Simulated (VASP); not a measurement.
# AlFe3 (P4/mmm) in VASP: single point with PBEsol

Aim: the single point of AlFe3 with PBEsol.

All numbers are computed with VASP 6.6.1; they aren't measurements. Logs are shortened: lines on timing, memory, paths and dates and some standing lists are left out, and cuts for length are marked.

## 1. The cell of the first run

It takes space group P4/mmm (No. 123, tetragonal). The conventional cell has a = 3.494 Å, b = 3.494 Å, c = 3.948 Å, α = 90.00°, β = 90.00°, γ = 90.00°. Al (site symmetry 4/mmm) has 12 Fe at 2.47 to 2.64 Å within 3.3 Å. Fe (site symmetry mmm) has 8 Fe at 2.47 to 2.64 Å and 4 Al at 2.64 Å within 3.3 Å. Within 3.3 Å of Fe (site symmetry 4/mmm) lie 4 Al at 2.47 Å and 8 Fe at 2.64 Å.

## 2. Single point, PBEsol, collinear spin, ferromagnetic start

Contents of INCAR:

```
SYSTEM = AlFe3
ALGO = Normal
EDIFF = 1E-6
ENCUT = 520
GGA = PS
ISIF = 2
ISMEAR = -1
ISPIN = 2
LASPH = .TRUE.
LCHARG = .TRUE.
LELF = .TRUE.
LMAXMIX = 4
LORBIT = 11
LREAL = .FALSE.
LVHAR = .TRUE.
LWAVE = .FALSE.
MAGMOM = 0 2.8 2.8 2.8
NBANDS = 26
NELM = 150
PREC = Accurate
SIGMA = 0.05
```

Contents of KPOINTS:

```
k-points
0
G
  12 12 10
  0 0 0
```

Contents of POSCAR:

```
AlFe3
1.0
    3.4940090000      0.0000000000      0.0000000000
    0.0000000000      3.4940090000      0.0000000000
    0.0000000000      0.0000000000      3.9482300000
Al Fe
1 3
Direct
    0.0000000000      0.0000000000      0.0000000000
    0.0000000000      0.5000000000      0.5000000000
    0.5000000000      0.0000000000      0.5000000000
    0.5000000000      0.5000000000      0.0000000000
```

Potentials or basis: VASP PAW PBE potentials, release 64 (Al, Fe).

Run with:

```sh
$ cat potpaw_PBE.64/Al/POTCAR potpaw_PBE.64/Fe/POTCAR > POTCAR
$ mpirun -np 1 vasp_std > vasp.out
```

OUTCAR:

```text
SYSTEM = AlFe3
   EDIFF = 1E-6
   ENCUT = 520
   GGA = PS
   ISIF = 2
   ISMEAR = -1
   ISPIN = 2
   LASPH = .TRUE.
   LORBIT = 11
   LREAL = .FALSE.
   NELM = 150
   PREC = Accurate

 ion  position               nearest neighbor table
   1  0.000  0.000  0.000-   4 2.47   4 2.47   4 2.47   4 2.47   3 2.64   2 2.64   3 2.64   2 2.64
                             3 2.64   2 2.64   3 2.64   2 2.64
   2  0.000  0.500  0.500-   3 2.47   3 2.47   3 2.47   3 2.47   4 2.64   1 2.64   1 2.64   1 2.64
                             4 2.64   4 2.64   4 2.64   1 2.64
   3  0.500  0.000  0.500-   2 2.47   2 2.47   2 2.47   2 2.47   4 2.64   1 2.64   4 2.64   4 2.64
                             1 2.64   4 2.64   1 2.64   1 2.64
   4  0.500  0.500  0.000-   1 2.47   1 2.47   1 2.47   1 2.47   3 2.64   2 2.64   3 2.64   3 2.64
                             3 2.64   2 2.64   2 2.64   2 2.64

  LATTYP: Found a simple tetragonal cell.
 ALAT       =     3.4940090000
 C/A-ratio  =     1.1299999513

  Lattice vectors:

 A1 = (   3.4940090000,   0.0000000000,   0.0000000000)
 A2 = (   0.0000000000,   3.4940090000,   0.0000000000)
 A3 = (   0.0000000000,   0.0000000000,   3.9482300000)

Analysis of symmetry for initial positions (statically):
=====================================================================
 Subroutine PRICEL returns:
 Original cell was already a primitive cell.

 Routine SETGRP: Setting up the symmetry group for a
 simple tetragonal supercell.

 Subroutine GETGRP returns: Found 16 space group operations
 (whereof 16 operations were pure point group operations)
 out of a pool of 16 trial point group operations.

The static configuration has the point symmetry D_4h.

Analysis of symmetry for dynamics (positions and initial velocities):
=====================================================================
 Subroutine PRICEL returns:
 Original cell was already a primitive cell.

 Routine SETGRP: Setting up the symmetry group for a
 simple tetragonal supercell.

 Subroutine GETGRP returns: Found 16 space group operations
 (whereof 16 operations were pure point group operations)
 out of a pool of 16 trial point group operations.

The dynamic configuration has the point symmetry D_4h.

Analysis of structural, dynamic, and magnetic symmetry:
=====================================================================
 Subroutine PRICEL returns:
 Original cell was already a primitive cell.

 Routine SETGRP: Setting up the symmetry group for a
 simple tetragonal supercell.

 Subroutine GETGRP returns: Found 16 space group operations
 (whereof 16 operations were pure point group operations)
 out of a pool of 16 trial point group operations.

The overall configuration has the point symmetry D_4h.

 Subroutine INISYM returns: Found 16 space group operations
 (whereof 16 operations are pure point group operations),
 and found     1 'primitive' translations

----------------------------------------------------------------------------------------

                                     Primitive cell

  volume of cell :      48.2004

  direct lattice vectors                    reciprocal lattice vectors
     3.494009000  0.000000000  0.000000000     0.286204186  0.000000000  0.000000000
     0.000000000  3.494009000  0.000000000     0.000000000  0.286204186  0.000000000
     0.000000000  0.000000000  3.948230000     0.000000000  0.000000000  0.253278051

  length of vectors
     3.494009000  3.494009000  3.948230000     0.286204186  0.286204186  0.253278051

  position of ions in fractional coordinates (direct lattice)
     0.000000000  0.000000000  0.000000000
     0.000000000  0.500000000  0.500000000
     0.500000000  0.000000000  0.500000000
     0.500000000  0.500000000  0.000000000

  ion indices of the primitive-cell ions
   primitive index   ion index
                 1           1
                 2           2
                 3           3
                 4           4

----------------------------------------------------------------------------------------

 KPOINTS: k-points

Automatic generation of k-mesh.
 Grid dimensions read from file:
 generate k-points for:   12   12   10

 Generating k-lattice:

  Cartesian coordinates                     Fractional coordinates (reciprocal lattice)
     0.023850349  0.000000000  0.000000000     0.083333333  0.000000000  0.000000000
     0.000000000  0.023850349  0.000000000     0.000000000  0.083333333  0.000000000
     0.000000000  0.000000000  0.025327805     0.000000000  0.000000000  0.100000000

  Length of vectors
     0.023850349  0.023850349  0.025327805

  Shift w.r.t. Gamma in fractional coordinates (k-lattice)
     0.000000000  0.000000000  0.000000000

 Subroutine IBZKPT returns following result:
 ===========================================

 Found    168 irreducible k-points:

 Following reciprocal coordinates:
            Coordinates               Weight
  0.000000  0.000000  0.000000      1.000000
  0.083333  0.000000  0.000000      4.000000
  0.166667  0.000000  0.000000      4.000000
  0.250000  0.000000  0.000000      4.000000
  0.333333  0.000000  0.000000      4.000000
  0.416667  0.000000  0.000000      4.000000
[... 16 lines left out ...]
  0.333333  0.333333  0.000000      4.000000
  0.416667  0.333333  0.000000      8.000000
 [... further k-points ...]
   k-points           NKPTS =    168   k-points in BZ     NKDIM =    168   number of bands    NBANDS=     26
   number of dos      NEDOS =    301   number of ions     NIONS =      4
   total plane-waves  NPLWV =  23520
   dimension x,y,z NGX =    28 NGY =   28 NGZ =   30
   dimension x,y,z NGXF=    56 NGYF=   56 NGZF=   60
   ions per type =               1   3
   NGX,Y,Z   is equivalent  to a cutoff of  13.32, 13.32, 12.63 a.u.
   NGXF,Y,Z  is equivalent  to a cutoff of  26.64, 26.64, 25.26 a.u.
 SYSTEM =  AlFe3
   PREC   = accura    normal or accurate (medium, high low for compatibility)
   ISTART =      0    job   : 0-new  1-cont  2-samecut
   ICHARG =      2    charge: 1-file 2-atom 10-const
   ISPIN  =      2    spin polarized calculation?
   LNONCOLLINEAR =      F non collinear calculations
   LSORBIT =      F    spin-orbit coupling
   LASPH  =      T    aspherical Exc in radial PAW
   ENCUT  =  520.0 eV  38.22 Ry    6.18 a.u.   6.50  6.50  7.34*2*pi/ulx,y,z
   NELM   =    150;   NELMIN=  2; NELMDL= -5     # of ELM steps
   EDIFF  = 0.1E-05   stopping-criterion for ELM
   LREAL  =      F    real-space projection
   EDIFFG = 0.1E-04   stopping-criterion for IOM
   NSW    =      0    number of steps for IOM
   IBRION =     -1    ionic relax: 0-MD 1-quasi-New 2-CG
   NFREE  =      0    steps in history (QN), initial steepest desc. (CG)
   ISIF   =      2    stress and relaxation
   ISYM   =      2    0-nonsym 1-usesym 2-fastsym
   POTIM  = 0.5000    time-step for ionic-motion
   TEBEG  =    0.0;   TEEND  =   0.0 temperature during run
   PSTRESS=    0.0 pullay stress
   NELECT =      27.0000    total number of electrons
   NUPDOWN=      -1.0000    fix difference up-down
   EMIN   =  10.00;   EMAX   =-10.00  energy-range for DOS
   EFERMI =   0.00;   METHOD = LEGACY
   ISMEAR =    -1;   SIGMA  =   0.05  broadening in eV -4-tet -1-fermi 0-gaus
   EFERMI_NEDOS =   21; number of points for ismear=-14 and -15
   IALGO  =     38    algorithm
   IMIX   =      4    mixing-type and parameters
     AMIX     =   0.40;   BMIX     =  1.00
     AMIX_MAG =   1.60;   BMIX_MAG =  1.00
  volume/ion in A,a.u.               =      12.05        81.32
  Fermi-wavevector in a.u.,A,eV,Ry     =   1.349520  2.550223 24.778980  1.821204
  Thomas-Fermi vector in A             =   2.477100
   LORBIT       =     11    0 simple, 1 ext, 2 COOP (PROOUT), +10 PAW based schemes
   GGA     = PS    functional components
   LHFCALC =     F    Hartree Fock is set to
   AEXX    =    0.0000 exact exchange contribution
   IVDW    =     0    specifies the selected vdW correction
   LEPSILON=     F    determine dielectric tensor
   LRPA    =     F    only Hartree local field effects (RPA)
 spin polarized calculation
  energy-cutoff  :      520.00
  volume of cell :       48.20
 maximum number of plane-waves:      1334
 NGX is ok and might be reduce to    28
   NGX = 13   NGY = 13   NGZ = 15

 number of electron      27.0000028 magnetization       6.7897705

 Free energy of the ion-electron system (eV)
  ---------------------------------------------------
  ext. energy  EPLUGINS =         0.00000000
  ---------------------------------------------------
  free energy    TOTEN  =       -31.46258098 eV

  energy without entropy =      -31.44122418  energy(sigma->0) =      -31.45190258

 E-fermi :   6.8050     XC(G=0): -12.5577

 val. band max:        6.8019701651   @ k =   0.1667   0.0833   0.4000
 cond. band min:       6.8072992597   @ k =   0.0833   0.0833   0.2000
 fundamental gap:      0.0053290946
 Fermi energy:         6.8049992460

 spin component 1

 k-point     1 :       0.0000    0.0000    0.0000
  band No.  band energies     occupation
      1      -3.0194      1.00000
      2       1.5789      1.00000
      3       2.3596      1.00000
      4       2.6767      1.00000
      5       2.9535      1.00000
      6       2.9535      1.00000
[... 17 lines left out ...]
     24      18.0488      0.00000
     25      18.0488      0.00000

 k-point     2 :       0.0833    0.0000    0.0000
  band No.  band energies     occupation
      1      -2.9297      1.00000
      2       1.6251      1.00000
      3       2.4022      1.00000
      4       2.6703      1.00000
      5       2.9487      1.00000
      6       2.9814      1.00000
[... 17 lines left out ...]
     24      17.7301      0.00000
     25      18.1587      0.00000
[... 586 lines left out ...]
     24      15.8460      0.00000
     25      17.0160      0.00000

 k-point    24 :       0.4167    0.3333    0.0000
  band No.  band energies     occupation
      1       0.1499      1.00000
      2       1.7850      1.00000
      3       2.5276      1.00000
      4       2.6974      1.00000
      5       3.2140      1.00000
      6       3.4450      1.00000
[... 17 lines left out ...]
     24      15.4740      0.00000
     25      17.3452      0.00000

 [... further k-points ...]

 spin component 2

 k-point     1 :       0.0000    0.0000    0.0000
  band No.  band energies     occupation
      1      -2.8576      1.00000
      2       3.1352      1.00000
      3       3.8520      1.00000
      4       4.1737      1.00000
      5       4.6134      1.00000
      6       4.6616      1.00000
[... 17 lines left out ...]
     24      18.3319      0.00000
     25      18.3319      0.00000

 k-point     2 :       0.0833    0.0000    0.0000
  band No.  band energies     occupation
      1      -2.7682      1.00000
      2       3.1830      1.00000
      3       3.8669      1.00000
      4       4.1387      1.00000
      5       4.6289      1.00000
      6       4.6348      1.00000
[... 17 lines left out ...]
     24      18.0536      0.00000
     25      18.4475      0.00000
[... 586 lines left out ...]
     24      16.5865      0.00000
     25      17.7621      0.00000

 k-point    24 :       0.4167    0.3333    0.0000
  band No.  band energies     occupation
      1       0.3541      1.00000
      2       2.2662      1.00000
      3       3.2917      1.00000
      4       4.2674      1.00000
      5       4.6818      1.00000
      6       5.0845      1.00000
[... 17 lines left out ...]
     24      16.2787      0.00000
     25      18.0656      0.00000

 [... further k-points ...]

 [bands above 25 left out]

------------------------ aborting loop because EDIFF is reached ----------------------------------------

  FORCE on cell =-STRESS in cart. coord.  units (eV):
  Direction    XX          YY          ZZ          XY          YZ          ZX
  --------------------------------------------------------------------------------------
  -------------------------------------------------------------------------------------
  Total       -0.6266754     -0.6266754     -3.6813446      0.0000000     -0.0000000      0.0000000
  in kB      -20.8306458    -20.8306458   -122.3676357      0.0000000     -0.0000000      0.0000000
  external PRESSURE =     -54.6763091 kB  Pullay stress =       0.0000000 kB

 VOLUME and BASIS-vectors are now :
 -----------------------------------------------------------------------------
  energy-cutoff  :      520.00
  volume of cell :       48.20
      direct lattice vectors                 reciprocal lattice vectors
     3.494009000  0.000000000  0.000000000     0.286204186  0.000000000  0.000000000
     0.000000000  3.494009000  0.000000000     0.000000000  0.286204186  0.000000000
     0.000000000  0.000000000  3.948230000     0.000000000  0.000000000  0.253278051

 POSITION                                       TOTAL-FORCE (eV/Angst)
 -----------------------------------------------------------------------------------
      0.00000      0.00000      0.00000         0.000000      0.000000      0.000000
      0.00000      1.74700      1.97412         0.000000      0.000000      0.000000
      1.74700      0.00000      1.97412         0.000000      0.000000      0.000000
      1.74700      1.74700      0.00000         0.000000      0.000000      0.000000
 -----------------------------------------------------------------------------------
    total drift:                                0.000000      0.000000      0.000000

  FREE ENERGIE OF THE ION-ELECTRON SYSTEM (eV)
  ---------------------------------------------------
  free  energy   TOTEN  =       -31.4625809797 eV

  energy  without entropy=      -31.4412241762  energy(sigma->0) =      -31.45190258

 total charge

# of ion       s       p       d       tot
------------------------------------------
    1        0.415   0.424   0.000   0.839
    2        0.470   0.523   6.241   7.234
    3        0.470   0.523   6.241   7.234
    4        0.458   0.520   6.290   7.268
--------------------------------------------------
tot          1.813   1.990  18.772  22.575

 magnetization (x)

# of ion       s       p       d       tot
------------------------------------------
    1       -0.012  -0.059   0.000  -0.072
    2       -0.000  -0.004   2.348   2.343
    3       -0.000  -0.004   2.348   2.343
    4        0.005  -0.012   2.197   2.189
--------------------------------------------------
tot         -0.008  -0.080   6.892   6.804
```

Run time: 6.6 min. Hardware: 1 thread of Intel Xeon Platinum 8259CL at 2.50GHz (Skylake/Cascade Lake), shared host; peak memory 0.4 GiB.

Results:

| Quantity | Value |
| --- | --- |
| Free energy | -31.4626 eV |
| Pressure | -5.5 GPa |
| Net moment | 6.79 μB per cell |
| Site moments | Al -0.07; Fe +2.34, +2.19 (each value once) μB |
| Valence electrons inside the program's atomic spheres | Al 0.84; Fe 7.23, 7.27 (each value once) |

Stress tensor (GPa, compression positive):
```
 -2.08   0.00   0.00
  0.00  -2.08   0.00
  0.00   0.00 -12.24
```

Caveat: the stress differs along the axes, from -12 to -2 GPa; the PAW data sets were made with another functional, which shifts forces and pressure a little.
